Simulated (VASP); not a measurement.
# Th3Sb4 (I-43d) in VASP: electric field gradients with PBE

Aim: the electric field gradients of Th3Sb4 with PBE.

Everything below comes from runs of VASP 6.6.1. Logs are shortened: lines on timing, memory, paths and dates and some standing lists are left out, and cuts for length are marked.

## 1. Starting point

Symmetry: I-43d, No. 220, cubic system. Conventional cell: a = 9.372 Å, b = 9.372 Å, c = 9.372 Å, α = 90.00°, β = 90.00°, γ = 90.00°. Around Th (site symmetry -4) lie 8 Sb at 3.21 to 3.28 Å. Around Sb (site symmetry 3) lie 6 Th at 3.21 to 3.28 Å and 3 Sb at 3.52 Å.

The cell comes from a database or a generator and needn't be the stable form of this composition.

## 2. Electric field gradients, PBE

Input file INCAR:

```
ALGO = Fast
EDIFF = 1E-8
ENCUT = 520
GGA = PE
ISIF = 2
ISMEAR = -1
LASPH = True
LCHARG = False
LEFG = True
LREAL = False
LWAVE = False
NBANDS = 69
NELM = 100
PREC = Accurate
SIGMA = 0.05
```

Input file KPOINTS:

```
k-points
0
Gamma
  5 5 5
```

Input file POSCAR:

```
Th3Sb4
1.0
   -4.6860000000      4.6860000000      4.6860000000
    4.6860000000     -4.6860000000      4.6860000000
    4.6860000000      4.6860000000     -4.6860000000
Th Sb
6 8
Direct
    0.2500000000      0.6250000000      0.3750000000
    0.3750000000      0.2500000000      0.6250000000
    0.7500000000      0.8750000000      0.1250000000
    0.1250000000      0.7500000000      0.8750000000
    0.6250000000      0.3750000000      0.2500000000
    0.8750000000      0.1250000000      0.7500000000
    0.1598870446      0.1598870446      0.1598870446
    0.8401129554      0.5000000000      0.0000000000
    0.5000000000      0.0000000000      0.3401129554
    0.0000000000      0.8401129554      0.5000000000
    0.3401129554      0.5000000000      0.0000000000
    0.6598870446      0.6598870446      0.6598870446
    0.0000000000      0.3401129554      0.5000000000
    0.5000000000      0.0000000000      0.8401129554
```

Potentials or basis: VASP PAW PBE potentials, release 64 (Th, Sb).

Command:

```console
$ cat potpaw_PBE.64/Th/POTCAR potpaw_PBE.64/Sb/POTCAR > POTCAR
$ mpirun -np 1 vasp_std > vasp.out
```

OUTCAR:

```text
EDIFF = 1E-8
   ENCUT = 520
   GGA = PE
   ISIF = 2
   ISMEAR = -1
   LASPH = True
   LREAL = False
   NELM = 100
   PREC = Accurate

 ion  position               nearest neighbor table
   1  0.250  0.625  0.375-   8 3.21  12 3.21  13 3.21   9 3.21   7 3.28  14 3.28  11 3.28  10 3.28

   2  0.375  0.250  0.625-   9 3.21  10 3.21  11 3.21  12 3.21   7 3.28   8 3.28  13 3.28  14 3.28

   3  0.750  0.875  0.125-   7 3.21  10 3.21  11 3.21  14 3.21  13 3.28  12 3.28   9 3.28   8 3.28
[... 9 lines left out ...]
   8  0.840  0.500  0.000-   1 3.21   4 3.21   6 3.21   2 3.28   5 3.28   3 3.28  10 3.52  12 3.52
                            14 3.52
   9  0.500  0.000  0.340-   2 3.21   6 3.21   1 3.21   4 3.28   5 3.28   3 3.28   7 3.52  11 3.52
                            13 3.52
  10  0.000  0.840  0.500-   2 3.21   3 3.21   6 3.21   5 3.28   1 3.28   4 3.28  12 3.52  14 3.52
                             8 3.52
  11  0.340  0.500  0.000-   2 3.21   3 3.21   5 3.21   6 3.28   1 3.28   4 3.28   7 3.52   9 3.52
                            13 3.52
  12  0.660  0.660  0.660-   1 3.21   2 3.21   5 3.21   6 3.28   3 3.28   4 3.28  10 3.52   8 3.52
                            14 3.52
  13  0.000  0.340  0.500-   1 3.21   4 3.21   5 3.21   3 3.28   2 3.28   6 3.28   7 3.52  11 3.52
                             9 3.52
  14  0.500  0.000  0.840-   3 3.21   5 3.21   4 3.21   1 3.28   2 3.28   6 3.28  12 3.52  10 3.52
                             8 3.52

  LATTYP: Found a body centered cubic cell.
 ALAT       =     9.3720000000

  Lattice vectors:

 A1 = (  -4.6860000000,   4.6860000000,   4.6860000000)
 A2 = (   4.6860000000,  -4.6860000000,   4.6860000000)
 A3 = (   4.6860000000,   4.6860000000,  -4.6860000000)

Analysis of symmetry for initial positions (statically):
=====================================================================
 Subroutine PRICEL returns:
 Original cell was already a primitive cell.

 Routine SETGRP: Setting up the symmetry group for a
 body centered cubic supercell.

 Subroutine GETGRP returns: Found 24 space group operations
 (whereof  3 operations were pure point group operations)
 out of a pool of 48 trial point group operations.

The static configuration has the point symmetry C_3 .
 The point group associated with its full space group is T_d .

Analysis of symmetry for dynamics (positions and initial velocities):
=====================================================================
 Subroutine PRICEL returns:
 Original cell was already a primitive cell.
[... 907 lines left out ...]
      2.34300      3.51450      0.00000        -0.000000     -0.000000      0.000000
      1.17150      0.00000      7.02900        -0.000000      0.000000      0.000000
      7.02900      1.17150      0.00000        -0.000000      0.000000     -0.000000
      0.00000      2.34300      3.51450        -0.000000      0.000000      0.000000
      0.00000      7.02900      1.17150        -0.000000     -0.000000      0.000000
      0.74923      0.74923      0.74923         0.010073      0.010073      0.010073
     -1.59377      1.59377      6.27977         0.010073     -0.010073     -0.010073
     -0.74923      3.93677      0.74923        -0.010073     -0.010073      0.010073
      6.27977     -1.59377      1.59377        -0.010073      0.010073     -0.010073
      0.74923     -0.74923      3.93677         0.010073     -0.010073     -0.010073
      3.09223      3.09223      3.09223         0.010073      0.010073      0.010073
      3.93677      0.74923     -0.74923        -0.010073      0.010073     -0.010073
      1.59377      6.27977     -1.59377        -0.010073     -0.010073      0.010073
 -----------------------------------------------------------------------------------
    total drift:                               -0.000000     -0.000000     -0.000001

  FREE ENERGIE OF THE ION-ELECTRON SYSTEM (eV)
  ---------------------------------------------------
  free  energy   TOTEN  =       -90.7997269252 eV

  energy  without entropy=      -90.7910572410  energy(sigma->0) =      -90.79539208

 Electric field gradients (V/A^2)
---------------------------------------------------------------------
 ion       V_xx      V_yy      V_zz      V_xy      V_xz      V_yz
---------------------------------------------------------------------
   1      14.046    -7.023    -7.023    -0.000    -0.000    -0.000
   2      -7.023    14.046    -7.023    -0.000    -0.000    -0.000
   3      14.046    -7.023    -7.023    -0.000    -0.000    -0.000
   4      -7.023    14.046    -7.023    -0.000    -0.000    -0.000
   5      -7.023    -7.023    14.046    -0.000    -0.000    -0.000
   6      -7.023    -7.023    14.046    -0.000    -0.000    -0.000
   7      -0.000     0.000     0.000   -18.704   -18.704   -18.704
   8      -0.000     0.000     0.000    18.703    18.703   -18.704
   9       0.000     0.000    -0.000   -18.704    18.703    18.703
  10       0.000    -0.000     0.000    18.703   -18.704    18.703
  11      -0.000     0.000     0.000    18.703    18.703   -18.704
  12      -0.000    -0.000     0.000   -18.704   -18.704   -18.704
  13       0.000    -0.000     0.000    18.703   -18.704    18.703
  14       0.000     0.000    -0.000   -18.704    18.703    18.703
---------------------------------------------------------------------

 Electric field gradients after diagonalization (V/A^2)
 (convention: |V_zz| > |V_xx| > |V_yy|)
----------------------------------------------------------------------
 ion       V_xx      V_yy      V_zz     asymmetry (V_yy - V_xx)/ V_zz
----------------------------------------------------------------------
   1      -7.023    -7.022    14.046       0.000
   2      -7.023    -7.022    14.046       0.000
   3      -7.023    -7.022    14.046       0.000
   4      -7.023    -7.022    14.046       0.000
   5      -7.023    -7.022    14.046       0.000
   6      -7.023    -7.022    14.046       0.000
   7      18.704    18.704   -37.407       0.000
   8      18.704    18.703   -37.407       0.000
   9      18.704    18.703   -37.407       0.000
  10      18.704    18.703   -37.407       0.000
  11      18.704    18.703   -37.407       0.000
  12      18.704    18.704   -37.407       0.000
  13      18.704    18.703   -37.407       0.000
  14      18.704    18.703   -37.407       0.000
----------------------------------------------------------------------

           NMR quadrupolar parameters

 Cq : quadrupolar parameter    Cq=e*Q*V_zz/h
 eta: asymmetry parameters     (V_yy - V_xx)/ V_zz
 Q  : nuclear electric quadrupole moment in mb (millibarn)
----------------------------------------------------------------------
 ion       Cq(MHz)       eta       Q (mb)
----------------------------------------------------------------------
   1       0.034       0.000       1.000
   2       0.034       0.000       1.000
   3       0.034       0.000       1.000
   4       0.034       0.000       1.000
   5       0.034       0.000       1.000
   6       0.034       0.000       1.000
   7      -0.090       0.000       1.000
   8      -0.090       0.000       1.000
   9      -0.090       0.000       1.000
  10      -0.090       0.000       1.000
  11      -0.090       0.000       1.000
  12      -0.090       0.000       1.000
  13      -0.090       0.000       1.000
  14      -0.090       0.000       1.000
----------------------------------------------------------------------
```

OSZICAR:

```text
N       E                     dE             d eps       ncg     rms          rms(c)
DAV:   1     0.119866893302E+04    0.11987E+04   -0.41733E+04  1380   0.143E+03
DAV:   2     0.157090111009E+03   -0.10416E+04   -0.10211E+04  1700   0.368E+02
DAV:   3    -0.835021522408E+02   -0.24059E+03   -0.23407E+03  2088   0.151E+02
DAV:   4    -0.969084500037E+02   -0.13406E+02   -0.13296E+02  1968   0.437E+01
[... 12 lines left out ...]
RMM:  63    -0.907997269014E+02   -0.10143E-07   -0.16264E-07   898   0.102E-03    0.938E-05
RMM:  64    -0.907997269121E+02   -0.10726E-07   -0.16891E-07   880   0.101E-03    0.137E-04
RMM:  65    -0.907997269173E+02   -0.51950E-08   -0.11960E-07   898   0.982E-04    0.176E-04
RMM:  66    -0.907997269251E+02   -0.77480E-08   -0.14279E-07   865   0.971E-04    0.847E-05
RMM:  67    -0.907997269252E+02   -0.88221E-10   -0.79867E-08   836   0.952E-04
   1 F= -.90799727E+02 E0= -.90795392E+02  d E =-.866968E-02
```

It took 48 min on 1 thread of Intel Xeon Platinum 8259CL at 2.50GHz (Skylake/Cascade Lake), shared host; peak memory 0.64 GiB.

Results:

| Property | Result |
| --- | --- |
| Free energy | -90.7997 eV |
| Pressure | 2.0 GPa |
| Largest force | 0.017 eV/Å |
| Band gap on the k mesh | none (metal or under the smearing width) |

Forces in eV/Å, atoms in the order of the input:
```
Th   0.000  0.000  0.000
Th   0.000  0.000  0.000
Th   0.000  0.000  0.000
Th   0.000  0.000  0.000
Th   0.000  0.000  0.000
Th   0.000  0.000  0.000
Sb   0.010  0.010  0.010
Sb   0.010 -0.010 -0.010
Sb  -0.010 -0.010  0.010
Sb  -0.010  0.010 -0.010
Sb   0.010 -0.010 -0.010
Sb   0.010  0.010  0.010
Sb  -0.010  0.010 -0.010
Sb  -0.010 -0.010  0.010
```

Electric field gradients, principal values (V/Å²):
| atom | Vxx | Vyy | Vzz |
| --- | --- | --- | --- |
| 1 Th | -7.022 | -7.023 | 14.046 |
| 2 Th | -7.022 | -7.023 | 14.046 |
| 3 Th | -7.022 | -7.023 | 14.046 |
| 4 Th | -7.022 | -7.023 | 14.046 |
| 5 Th | -7.022 | -7.023 | 14.046 |
| 6 Th | -7.022 | -7.023 | 14.046 |
| 7 Sb | 18.704 | 18.704 | -37.407 |
| 8 Sb | 18.703 | 18.704 | -37.407 |
| 9 Sb | 18.703 | 18.704 | -37.407 |
| 10 Sb | 18.703 | 18.704 | -37.407 |
| 11 Sb | 18.703 | 18.704 | -37.407 |
| 12 Sb | 18.704 | 18.704 | -37.407 |
| 13 Sb | 18.703 | 18.704 | -37.407 |
| 14 Sb | 18.703 | 18.704 | -37.407 |

Caveat: spin-orbit coupling is left out, which moves the levels of the heavy elements.
